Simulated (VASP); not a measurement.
# Sc (a cell with a defect) in VASP: notebook, part 2 of 2

VASP 6.6.1.

## 3. Single point, PBE+D3(BJ)

The input, INCAR:

```
SYSTEM = Sc
ALGO     = Normal         ! electronic algorithm
EDIFF    = 1E-7           ! SCF threshold, eV
ENCUT    = 520            ! plane-wave cutoff, eV
GGA      = PE             ! functional
ISIF     = 2              ! what is computed and relaxed
ISMEAR   = -1             ! smearing method
IVDW     = 12             ! dispersion correction
LASPH    = .True.         ! aspherical terms in the spheres
LCHARG   = .True.         ! write CHGCAR
LELF     = .True.         ! ELF
LREAL    = .False.        ! projectors in reciprocal space
LVHAR    = .True.       
LWAVE    = .False.        ! write WAVECAR
NBANDS   = 84             ! bands
NELM     = 100            ! most SCF steps
PREC     = Accurate       ! precision mode
SIGMA    = 0.15           ! smearing width, eV
```

The input, KPOINTS:

```
k-points
0
Gamma
  2 1 2
  0 0 0
```

The input, POSCAR:

```
Sc
1.0
    6.6176000000      0.0000000000      0.0000000000
   -4.9632000000      8.5965150000      0.0000000000
    0.0000000000      0.0000000000      5.2680000000
Sc
13
Direct
    0.1359847907      0.1845166326      0.3046127563
    0.5253098744      0.2226367313      0.6253037206
    0.1499792789      0.5234330423      0.3032839787
    0.3130057691      0.4443195876      0.7531890661
    0.2241765433      0.8973869062      0.3372057707
    0.3327769900      0.7647052323      0.8152619590
    0.6175994712      0.2522417515      0.1573652240
    0.8586397199      0.1454775569      0.8264616553
    0.7200850756      0.5866447043      0.3132308276
    0.8903753059      0.4937233286      0.8039673500
    0.6988007345      0.8889997865      0.2581814730
    0.7709769652      0.7263292160      0.8074411541
    0.1018643742     -0.0205315759     -0.1737851177
```

Potentials or basis: VASP PAW PBE potentials, release 64 (Sc_sv).

On the command line:

```bash
> cat potpaw_PBE.64/Sc_sv/POTCAR > POTCAR
> mpirun -np 1 vasp_std > vasp.out
```

OUTCAR:

```text
SYSTEM = Sc
   EDIFF = 1E-7
   ENCUT = 520
   GGA = PE
   ISIF = 2
   ISMEAR = -1
   IVDW = 12
   LASPH = .True.
   LREAL = .False.
   NELM = 100
   PREC = Accurate
 IVDW          = 12

 ion  position               nearest neighbor table
   1  0.136  0.185  0.305-  11 2.92   2 2.94   7 3.01   8 3.03  13 3.18   5 3.19   8 3.22   4 3.25
                             3 3.32  13 3.36
   2  0.525  0.223  0.625-   7 2.52  10 2.73  13 2.83   7 2.85   8 2.87   1 2.94   5 3.20   4 3.22

   3  0.150  0.523  0.303-   4 2.87  10 3.07  10 3.08   9 3.21   7 3.28   6 3.30   1 3.32   4 3.32
[... 575 lines left out ...]
  energy-cutoff  :      520.00
  volume of cell :      299.69
      direct lattice vectors                 reciprocal lattice vectors
     6.617600000  0.000000000  0.000000000     0.151112186  0.087244657  0.000000000
    -4.963200000  8.596515000  0.000000000     0.000000000  0.116326209  0.000000000
     0.000000000  0.000000000  5.268000000     0.000000000  0.000000000  0.189825361

 POSITION                                       TOTAL-FORCE (eV/Angst)
 -----------------------------------------------------------------------------------
     -0.01590      1.58620      1.60470        -0.638952      0.600489     -0.064253
      2.37130      1.91390      3.29410        -0.768352      0.032166      0.214509
     -1.60540      4.49970      1.59770         0.047683      0.543615     -0.549169
     -0.13390      3.81960      3.96780         1.108382     -0.581109      0.982492
     -2.97040      7.71440      1.77640        -0.182991     -0.368677     -0.373663
     -1.59320      6.57380      4.29480         0.460654      0.831847     -0.236150
      2.83510      2.16840      0.82900         0.428472     -0.137400     -0.073477
      4.96010      1.25060      4.35380        -0.259514     -0.702739     -0.852458
      1.85360      5.04310      1.65010        -0.338677     -0.711982     -0.120843
      3.44170      4.24430      4.23530         0.596167     -0.433527     -0.129100
      0.21210      7.64230      1.36010        -0.311460      0.122666      1.024163
      1.49710      6.24390      4.25360        -0.641808     -0.482332     -0.402139
     -4.18720      8.42001      4.35250         0.500395      1.286983      0.580088
 -----------------------------------------------------------------------------------
    total drift:                                0.000125     -0.000055     -0.000079

  FREE ENERGIE OF THE ION-ELECTRON SYSTEM (eV)
  ---------------------------------------------------
  free  energy   TOTEN  =       -82.4500243240 eV

  energy  without entropy=      -80.9616378600  energy(sigma->0) =      -81.70583109
```

OSZICAR:

```text
N       E                     dE             d eps       ncg     rms          rms(c)
DAV:   1     0.347831536171E+04    0.34783E+04   -0.61514E+04   680   0.183E+03
DAV:   2     0.219135577801E+03   -0.32592E+04   -0.32279E+04   960   0.876E+02
DAV:   3    -0.645783446755E+02   -0.28371E+03   -0.27477E+03  1088   0.361E+02
DAV:   4    -0.840842263794E+02   -0.19506E+02   -0.18103E+02  1104   0.714E+01
[... 49 lines left out ...]
DAV:  54    -0.770305691106E+02   -0.16607E-06   -0.16635E-06   384   0.270E-05    0.371E-04
DAV:  55    -0.770305692517E+02   -0.14114E-06   -0.14055E-06   384   0.306E-05    0.372E-04
DAV:  56    -0.770305693747E+02   -0.12297E-06   -0.12462E-06   384   0.290E-05    0.373E-04
DAV:  57    -0.770305694834E+02   -0.10875E-06   -0.10916E-06   384   0.293E-05    0.372E-04
DAV:  58    -0.770305695825E+02   -0.99055E-07   -0.98809E-07   384   0.260E-05
   1 F= -.82450024E+02 E0= -.81705831E+02  d E =-.148839E+01
```

Wall time 6.9 min (1 thread of Intel Xeon Platinum 8488C (Sapphire Rapids), shared host); peak memory 0.39 GiB.

Results:

```
Free energy                : -82.4500 eV
Pressure                   : 3.0 GPa
Largest force              : 1.591 eV/Å
Band gap on the k mesh     : zero (an odd number of electrons rules out a gap without spin polarisation)
Dispersion energy per atom : -0.417 eV
```

Forces on the atoms (eV/Å):
```
Sc  -0.639  0.600 -0.064
Sc  -0.768  0.032  0.215
Sc   0.048  0.544 -0.549
Sc   1.108 -0.581  0.982
Sc  -0.183 -0.369 -0.374
Sc   0.461  0.832 -0.236
Sc   0.428 -0.137 -0.073
Sc  -0.260 -0.703 -0.852
Sc  -0.339 -0.712 -0.121
Sc   0.596 -0.434 -0.129
Sc  -0.311  0.123  1.024
Sc  -0.642 -0.482 -0.402
Sc   0.500  1.287  0.580
```

Caveat: the k points lie up to 0.66 Å⁻¹ apart, too coarse for converged energies and pressures of a metal.

## 4. Single point, PBE+D3(BJ)

The input, INCAR:

```
PREC = Accurate
ENCUT = 520
EDIFF = 1E-6
ISMEAR = -1
SIGMA = 0.15
LREAL = False
LASPH = True
NELM = 100
ALGO = Normal
ISIF = 2
LWAVE = False
LCHARG = False
GGA = PE
IVDW = 12
NBANDS = 84
```

The input, KPOINTS:

```
regular mesh
0
Gamma
  2 1 2
```

The input, POSCAR:

```
Sc
1.0
    6.6176000000      0.0000000000      0.0000000000
   -4.9632000000      8.5965150000      0.0000000000
    0.0000000000      0.0000000000      5.2680000000
Sc
13
Direct
    0.0930634061      0.1944625235      0.3090926348
    0.5362714955      0.2439011623      0.6421222475
    0.1855790197      0.5402538122      0.2820615034
    0.3412792740      0.3843185291      0.8696089598
    0.2233220822      0.8940716093      0.2500189825
    0.3842683582      0.8147836652      0.7871678056
    0.5954426335      0.2548358259      0.1633826879
    0.7974611791      0.1084741898      0.8021829916
    0.6850086349      0.5702194436      0.3070425209
    0.9423621807      0.4878255898      0.7981966591
    0.6897805567      0.8922452878      0.3617691724
    0.7160602557      0.7133704763      0.8054859529
    0.1496519808      0.0111091530     -0.2464123007
```

On the command line:

```bash
> cat potpaw_PBE.64/Sc_sv/POTCAR > POTCAR
> mpirun -np 1 vasp_std > vasp.out
```

Run time: 4.1 min. Hardware: 1 thread of Intel Xeon Platinum 8488C (Sapphire Rapids), shared host; peak memory 0.39 GiB.

The run converged. Its results:

* Free energy: -82.4598 eV
* Pressure: 2.8 GPa
* Largest force: 1.870 eV/Å
* Band gap on the k mesh: zero (an odd number of electrons rules out a gap without spin polarisation)
* Dispersion energy per atom: -0.417 eV

Forces on the atoms (eV/Å):
```
Sc   0.140  0.330  0.202
Sc   0.374  0.129 -1.222
Sc   0.283  0.636  0.494
Sc  -1.551  0.780 -0.693
Sc  -0.567 -0.121  0.401
Sc  -0.849 -1.305  0.242
Sc   1.106 -0.638  0.260
Sc   0.448  0.609  0.589
Sc   0.555 -0.102  0.462
Sc   0.079  0.499 -0.128
Sc   0.175 -0.318 -1.479
Sc   0.660  0.055  0.547
Sc  -0.855 -0.554  0.325
```

Stress tensor (GPa, compression positive):
```
 1.05  0.63 -0.52
 0.63  2.05 -0.58
-0.52 -0.58  5.32
```

Levels at points of the mesh, in eV from the Fermi level:
```csv
k point,band 68,band 69,band 70,band 71,band 72,band 73,band 74,band 75
"(0.00, 0.00, 0.00)",-0.41,-0.31,-0.21,-0.15,-0.05,0.09,0.15,0.25
"(0.50, 0.00, 0.00)",-0.34,-0.30,-0.24,-0.19,-0.16,-0.03,0.03,0.34
"(0.00, 0.00, 0.50)",-0.25,-0.16,-0.08,0.07,0.11,0.15,0.23,0.28
"(0.50, 0.00, 0.50)",-0.42,-0.20,-0.15,-0.04,0.01,0.18,0.23,0.26
```

Caveat: the k points lie up to 0.66 Å⁻¹ apart, too coarse for converged energies and pressures of a metal.

## 5. Overview

| cell | gap on the mesh (eV) | pressure (GPa) | largest force (eV/Å) |
| --- | --- | --- | --- |
| as given, atomic positions A | none | 1.4 | 0.12 |
| as given, atomic positions B | none | 3.0 | 1.59 |
| as given, atomic positions C | none | 2.8 | 1.87 |

Alike in all rows: task single point; level PBE+D3(BJ); potentials or basis VASP PAW PBE potentials, release 64 (Sc_sv); no spin polarisation; k mesh 2 × 1 × 2; cutoff (eV) 520; smearing fermi-dirac 0.15 eV.

Caveats: all runs use coarse meshes.

Total energies depend on the potentials used, so only differences within one code and one set of settings carry meaning.
